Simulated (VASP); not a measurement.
# SiC2N4 (Pn-3m) in VASP: notebook, part 2 of 2

VASP 6.6.1.

**4. Single point, PBEsol**

This run uses another cell than the first one, of 21.19 Å³/atom.

The input, INCAR:

```
PREC     = Accurate       # precision mode
ENCUT    = 1330           # plane-wave cutoff, eV
EDIFF    = 1E-6           # SCF threshold, eV
ISMEAR   = 0              # smearing method
SIGMA    = 0.02           # smearing width, eV
LREAL    = F              # projectors in reciprocal space
LASPH    = T              # aspherical terms in the spheres
NELM     = 120            # most SCF steps
ALGO     = Normal         # electronic algorithm
ISIF     = 2              # what is computed and relaxed
LWAVE    = F              # write WAVECAR
LCHARG   = F              # write CHGCAR
GGA      = PS             # functional
NBANDS   = 45             # bands
GGA_COMPAT= F
```

The input, KPOINTS:

```
regular mesh
0
Gamma
  4 4 4
```

The input, POSCAR:

```
SiC2N4
1.0
    6.6690364387      0.0000000000      0.0000000000
    0.0000000000      6.6690364387      0.0000000000
    0.0000000000      0.0000000000      6.6690364387
Si C N
2 4 8
Direct
    0.5000000000      0.5000000000      0.5000000000
    0.0000000000      0.0000000000      0.0000000000
    0.7500000000      0.2500000000      0.2500000000
    0.2500000000      0.2500000000      0.7500000000
    0.7500000000      0.7500000000      0.7500000000
    0.2500000000      0.7500000000      0.2500000000
    0.1455236464      0.8544763536      0.1455236464
    0.6455236464      0.6455236464      0.6455236464
    0.8544763536      0.8544763536      0.8544763536
    0.3544763536      0.6455236464      0.3544763536
    0.3544763536      0.3544763536      0.6455236464
    0.6455236464      0.3544763536      0.3544763536
    0.1455236464      0.1455236464      0.8544763536
    0.8544763536      0.1455236464      0.1455236464
```

Command:

```sh
$ cat potpaw_PBE.64/Si/POTCAR potpaw_PBE.64/C_h/POTCAR potpaw_PBE.64/N_h/POTCAR > POTCAR
$ mpirun -np 1 vasp_std > vasp.out
```

Run time: 12 min. Hardware: 1 thread of Intel Xeon Platinum 8259CL at 2.50GHz (Skylake/Cascade Lake), shared host; peak memory 1.2 GiB.

The run converged. Its results:

```
Free energy            : -121.9789 eV
Pressure               : 0.0 GPa
Largest force          : 0.010 eV/Å
Band gap on the k mesh : 4.23 eV (least direct gap 4.24 eV)
```

Forces in eV/Å, atoms in the order of the input:
```
Si   0.000  0.000  0.000
Si   0.000  0.000  0.000
C    0.000  0.000  0.000
C    0.000  0.000  0.000
C    0.000  0.000  0.000
C    0.000  0.000  0.000
N   -0.006  0.006 -0.006
N   -0.006 -0.006 -0.006
N    0.006  0.006  0.006
N    0.006 -0.006  0.006
N    0.006  0.006 -0.006
N   -0.006  0.006  0.006
N   -0.006 -0.006  0.006
N    0.006 -0.006 -0.006
```

Levels at points of the mesh, in eV from the valence-band top:
```csv
k point,band 28,band 29,band 30,band 31,band 32,band 33,band 34,band 35,band 36,band 37
"(0.00, 0.00, 0.00)",-1.53,-1.53,0.00,0.00,0.00,4.38,4.38,4.38,4.60,5.40
"(0.50, 0.00, 0.00)",-1.28,-0.78,-0.78,-0.49,-0.49,4.73,4.73,4.98,4.98,5.72
"(0.50, 0.50, 0.00)",-1.23,-0.81,-0.81,-0.50,-0.50,4.78,4.78,4.88,4.88,6.46
"(0.50, 0.50, 0.50)",-1.55,-1.55,-0.02,-0.02,-0.02,4.28,4.28,4.28,5.41,5.41
```

Caveat: the PAW data sets were made with another functional, which shifts forces and pressure a little. A k mesh can miss the band edges.

**5. Single point, PBEsol (19.28 Å³/atom)**

This run uses another cell than the first one, of 19.28 Å³/atom.

The input, INCAR:

```
ALGO = Normal
EDIFF = 1E-6
ENCUT = 1330
GGA = PS
GGA_COMPAT = F
ISIF = 2
ISMEAR = 0
LASPH = T
LCHARG = F
LREAL = F
LWAVE = F
NBANDS = 45
NELM = 120
PREC = Accurate
SIGMA = 0.02
```

The input, KPOINTS:

```
k-points
0
Gamma
  4 4 4
```

The input, POSCAR:

```
SiC2N4
1.0
    6.4626438215      0.0000000000      0.0000000000
    0.0000000000      6.4626438215      0.0000000000
    0.0000000000      0.0000000000      6.4626438215
Si C N
2 4 8
Direct
    0.5000000000      0.5000000000      0.5000000000
    0.0000000000      0.0000000000      0.0000000000
    0.7500000000      0.2500000000      0.2500000000
    0.2500000000      0.2500000000      0.7500000000
    0.7500000000      0.7500000000      0.7500000000
    0.2500000000      0.7500000000      0.2500000000
    0.1444315980      0.8555684020      0.1444315980
    0.6444315980      0.6444315980      0.6444315980
    0.8555684020      0.8555684020      0.8555684020
    0.3555684020      0.6444315980      0.3555684020
    0.3555684020      0.3555684020      0.6444315980
    0.6444315980      0.3555684020      0.3555684020
    0.1444315980      0.1444315980      0.8555684020
    0.8555684020      0.1444315980      0.1444315980
```

Potentials or basis: VASP PAW PBE potentials, release 64 (Si, C_h, N_h).

Command:

```sh
$ cat potpaw_PBE.64/Si/POTCAR potpaw_PBE.64/C_h/POTCAR potpaw_PBE.64/N_h/POTCAR > POTCAR
$ mpirun -np 1 vasp_std > vasp.out
```

OUTCAR:

```text
EDIFF = 1E-6
   ENCUT = 1330
   GGA = PS
   ISIF = 2
   ISMEAR = 0
   LASPH = T
   LREAL = F
   NELM = 120
   PREC = Accurate

 ion  position               nearest neighbor table
   1  0.500  0.500  0.500-   8 1.62  10 1.62  11 1.62  12 1.62
   2  0.000  0.000  0.000-   7 1.62   9 1.62  13 1.62  14 1.62
   3  0.750  0.250  0.250-  12 1.18  14 1.18
   4  0.250  0.250  0.750-  11 1.18  13 1.18
   5  0.750  0.750  0.750-   8 1.18   9 1.18
[... 695 lines left out ...]
  energy-cutoff  :     1330.00
  volume of cell :      269.92
      direct lattice vectors                 reciprocal lattice vectors
     6.462643822  0.000000000  0.000000000     0.154735435  0.000000000  0.000000000
     0.000000000  6.462643822  0.000000000     0.000000000  0.154735435  0.000000000
     0.000000000  0.000000000  6.462643822     0.000000000  0.000000000  0.154735435

 POSITION                                       TOTAL-FORCE (eV/Angst)
 -----------------------------------------------------------------------------------
      3.23132      3.23132      3.23132        -0.000000      0.000000      0.000000
      0.00000      0.00000      0.00000        -0.000000      0.000000      0.000000
      4.84698      1.61566      1.61566        -0.000000      0.000000      0.000000
      1.61566      1.61566      4.84698        -0.000000      0.000000      0.000000
      4.84698      4.84698      4.84698        -0.000000      0.000000      0.000000
      1.61566      4.84698      1.61566        -0.000000      0.000000      0.000000
      0.93341      5.52923      0.93341        -0.006831      0.006831     -0.006831
      4.16473      4.16473      4.16473        -0.006831     -0.006831     -0.006831
      5.52923      5.52923      5.52923         0.006831      0.006831      0.006831
      2.29791      4.16473      2.29791         0.006831     -0.006831      0.006831
      2.29791      2.29791      4.16473         0.006831      0.006831     -0.006831
      4.16473      2.29791      2.29791        -0.006831      0.006831      0.006831
      0.93341      0.93341      5.52923        -0.006831     -0.006831      0.006831
      5.52923      0.93341      0.93341         0.006831     -0.006831     -0.006831
 -----------------------------------------------------------------------------------
    total drift:                                0.000000     -0.000000      0.000000

  FREE ENERGIE OF THE ION-ELECTRON SYSTEM (eV)
  ---------------------------------------------------
  free  energy   TOTEN  =      -121.0332928910 eV

  energy  without entropy=     -121.0332928910  energy(sigma->0) =     -121.03329289
```

OSZICAR:

```text
N       E                     dE             d eps       ncg     rms          rms(c)
DAV:   1     0.717668928042E+03    0.71767E+03   -0.46994E+04   900   0.254E+03
DAV:   2     0.515507362341E+01   -0.71251E+03   -0.67350E+03  1306   0.366E+02
DAV:   3    -0.130768252730E+03   -0.13592E+03   -0.13460E+03  1128   0.161E+02
DAV:   4    -0.136802536460E+03   -0.60343E+01   -0.59831E+01  1147   0.377E+01
DAV:   5    -0.137031126620E+03   -0.22859E+00   -0.22822E+00  1160   0.692E+00    0.266E+01
DAV:   6    -0.122590296038E+03    0.14441E+02   -0.36825E+01  1054   0.254E+01    0.112E+01
DAV:   7    -0.121228666719E+03    0.13616E+01   -0.41121E+00  1134   0.849E+00    0.474E+00
DAV:   8    -0.121012070712E+03    0.21660E+00   -0.91117E-01  1089   0.412E+00    0.118E+00
DAV:   9    -0.121021413302E+03   -0.93426E-02   -0.49030E-02  1126   0.115E+00    0.497E-01
DAV:  10    -0.121030943139E+03   -0.95298E-02   -0.86373E-03   935   0.584E-01    0.122E-01
DAV:  11    -0.121032779012E+03   -0.18359E-02   -0.11669E-03  1014   0.198E-01    0.635E-02
DAV:  12    -0.121033278114E+03   -0.49910E-03   -0.52845E-04   958   0.154E-01    0.284E-02
DAV:  13    -0.121033290832E+03   -0.12718E-04   -0.97521E-05  1107   0.492E-02    0.808E-03
DAV:  14    -0.121033292430E+03   -0.15978E-05   -0.87214E-06  1027   0.168E-02    0.293E-03
DAV:  15    -0.121033292891E+03   -0.46092E-06   -0.51754E-07   774   0.536E-03
   1 F= -.12103329E+03 E0= -.12103329E+03  d E =-.954779E-22
```

stdout:

```text
POSCAR found type information on POSCAR SiC N
 POSCAR found :  3 types and      14 ions
 scaLAPACK will be used
 -----------------------------------------------------------------------------
|                                                                             |
|                                                                             |
|     You enforced a specific xc type in the INCAR file but a different       |
|     I HOPE YOU KNOW WHAT YOU ARE DOING!                                     |
|                                                                             |
 -----------------------------------------------------------------------------

 LDA part: xc-table for (Slater+PW92), standard interpolation
 POSCAR, INCAR and KPOINTS ok, starting setup
 FFT: planning ... GRIDC
 FFT: planning ... GRID_SOFT
 FFT: planning ... GRID
 WAVECAR not read
 entering main loop
```

It took 9.4 min on 1 thread of Intel Xeon Platinum 8488C (Sapphire Rapids), shared host; peak memory 1.1 GiB.

What came out:

```yaml
Free_energy: -121.0333 eV
Pressure: 12.1 GPa
Largest_force: 0.012 eV/Å
Band_gap_on_the_k_mesh: 4.41 eV (least direct gap 4.42 eV)
```

Forces in eV/Å, atoms in the order of the input:
```
Si   0.000  0.000  0.000
Si   0.000  0.000  0.000
C    0.000  0.000  0.000
C    0.000  0.000  0.000
C    0.000  0.000  0.000
C    0.000  0.000  0.000
N   -0.007  0.007 -0.007
N   -0.007 -0.007 -0.007
N    0.007  0.007  0.007
N    0.007 -0.007  0.007
N    0.007  0.007 -0.007
N   -0.007  0.007  0.007
N   -0.007 -0.007  0.007
N    0.007 -0.007 -0.007
```

Caveat: the cell stands under pressure; the PAW data sets were made with another functional, which shifts forces and pressure a little.

**6. The runs side by side**

```tsv
cell	gap on the mesh (eV)	pressure (GPa)	largest force (eV/Å)
a = 6.684 Å, 14 atoms, atomic positions A	4.21	-0.8	0.10
a = 6.391 Å, 14 atoms, atomic positions B	4.45	17.4	0.01
a = 6.669 Å, 14 atoms, atomic positions A	4.23	0.0	0.01
a = 6.463 Å, 14 atoms, atomic positions C	4.41	12.1	0.01
```

Alike in all rows: task single point; level PBEsol; potentials or basis VASP PAW PBE potentials, release 64 (Si, C_h, N_h); no spin polarisation; k mesh 4 × 4 × 4; cutoff (eV) 1330; smearing gaussian 0.02 eV.

Caveats: the PAW data sets were made with another functional, which shifts forces and pressure a little; the cell stands under pressure (at least some runs).

Total energies depend on the potentials used, so only differences within one code and one set of settings carry meaning.
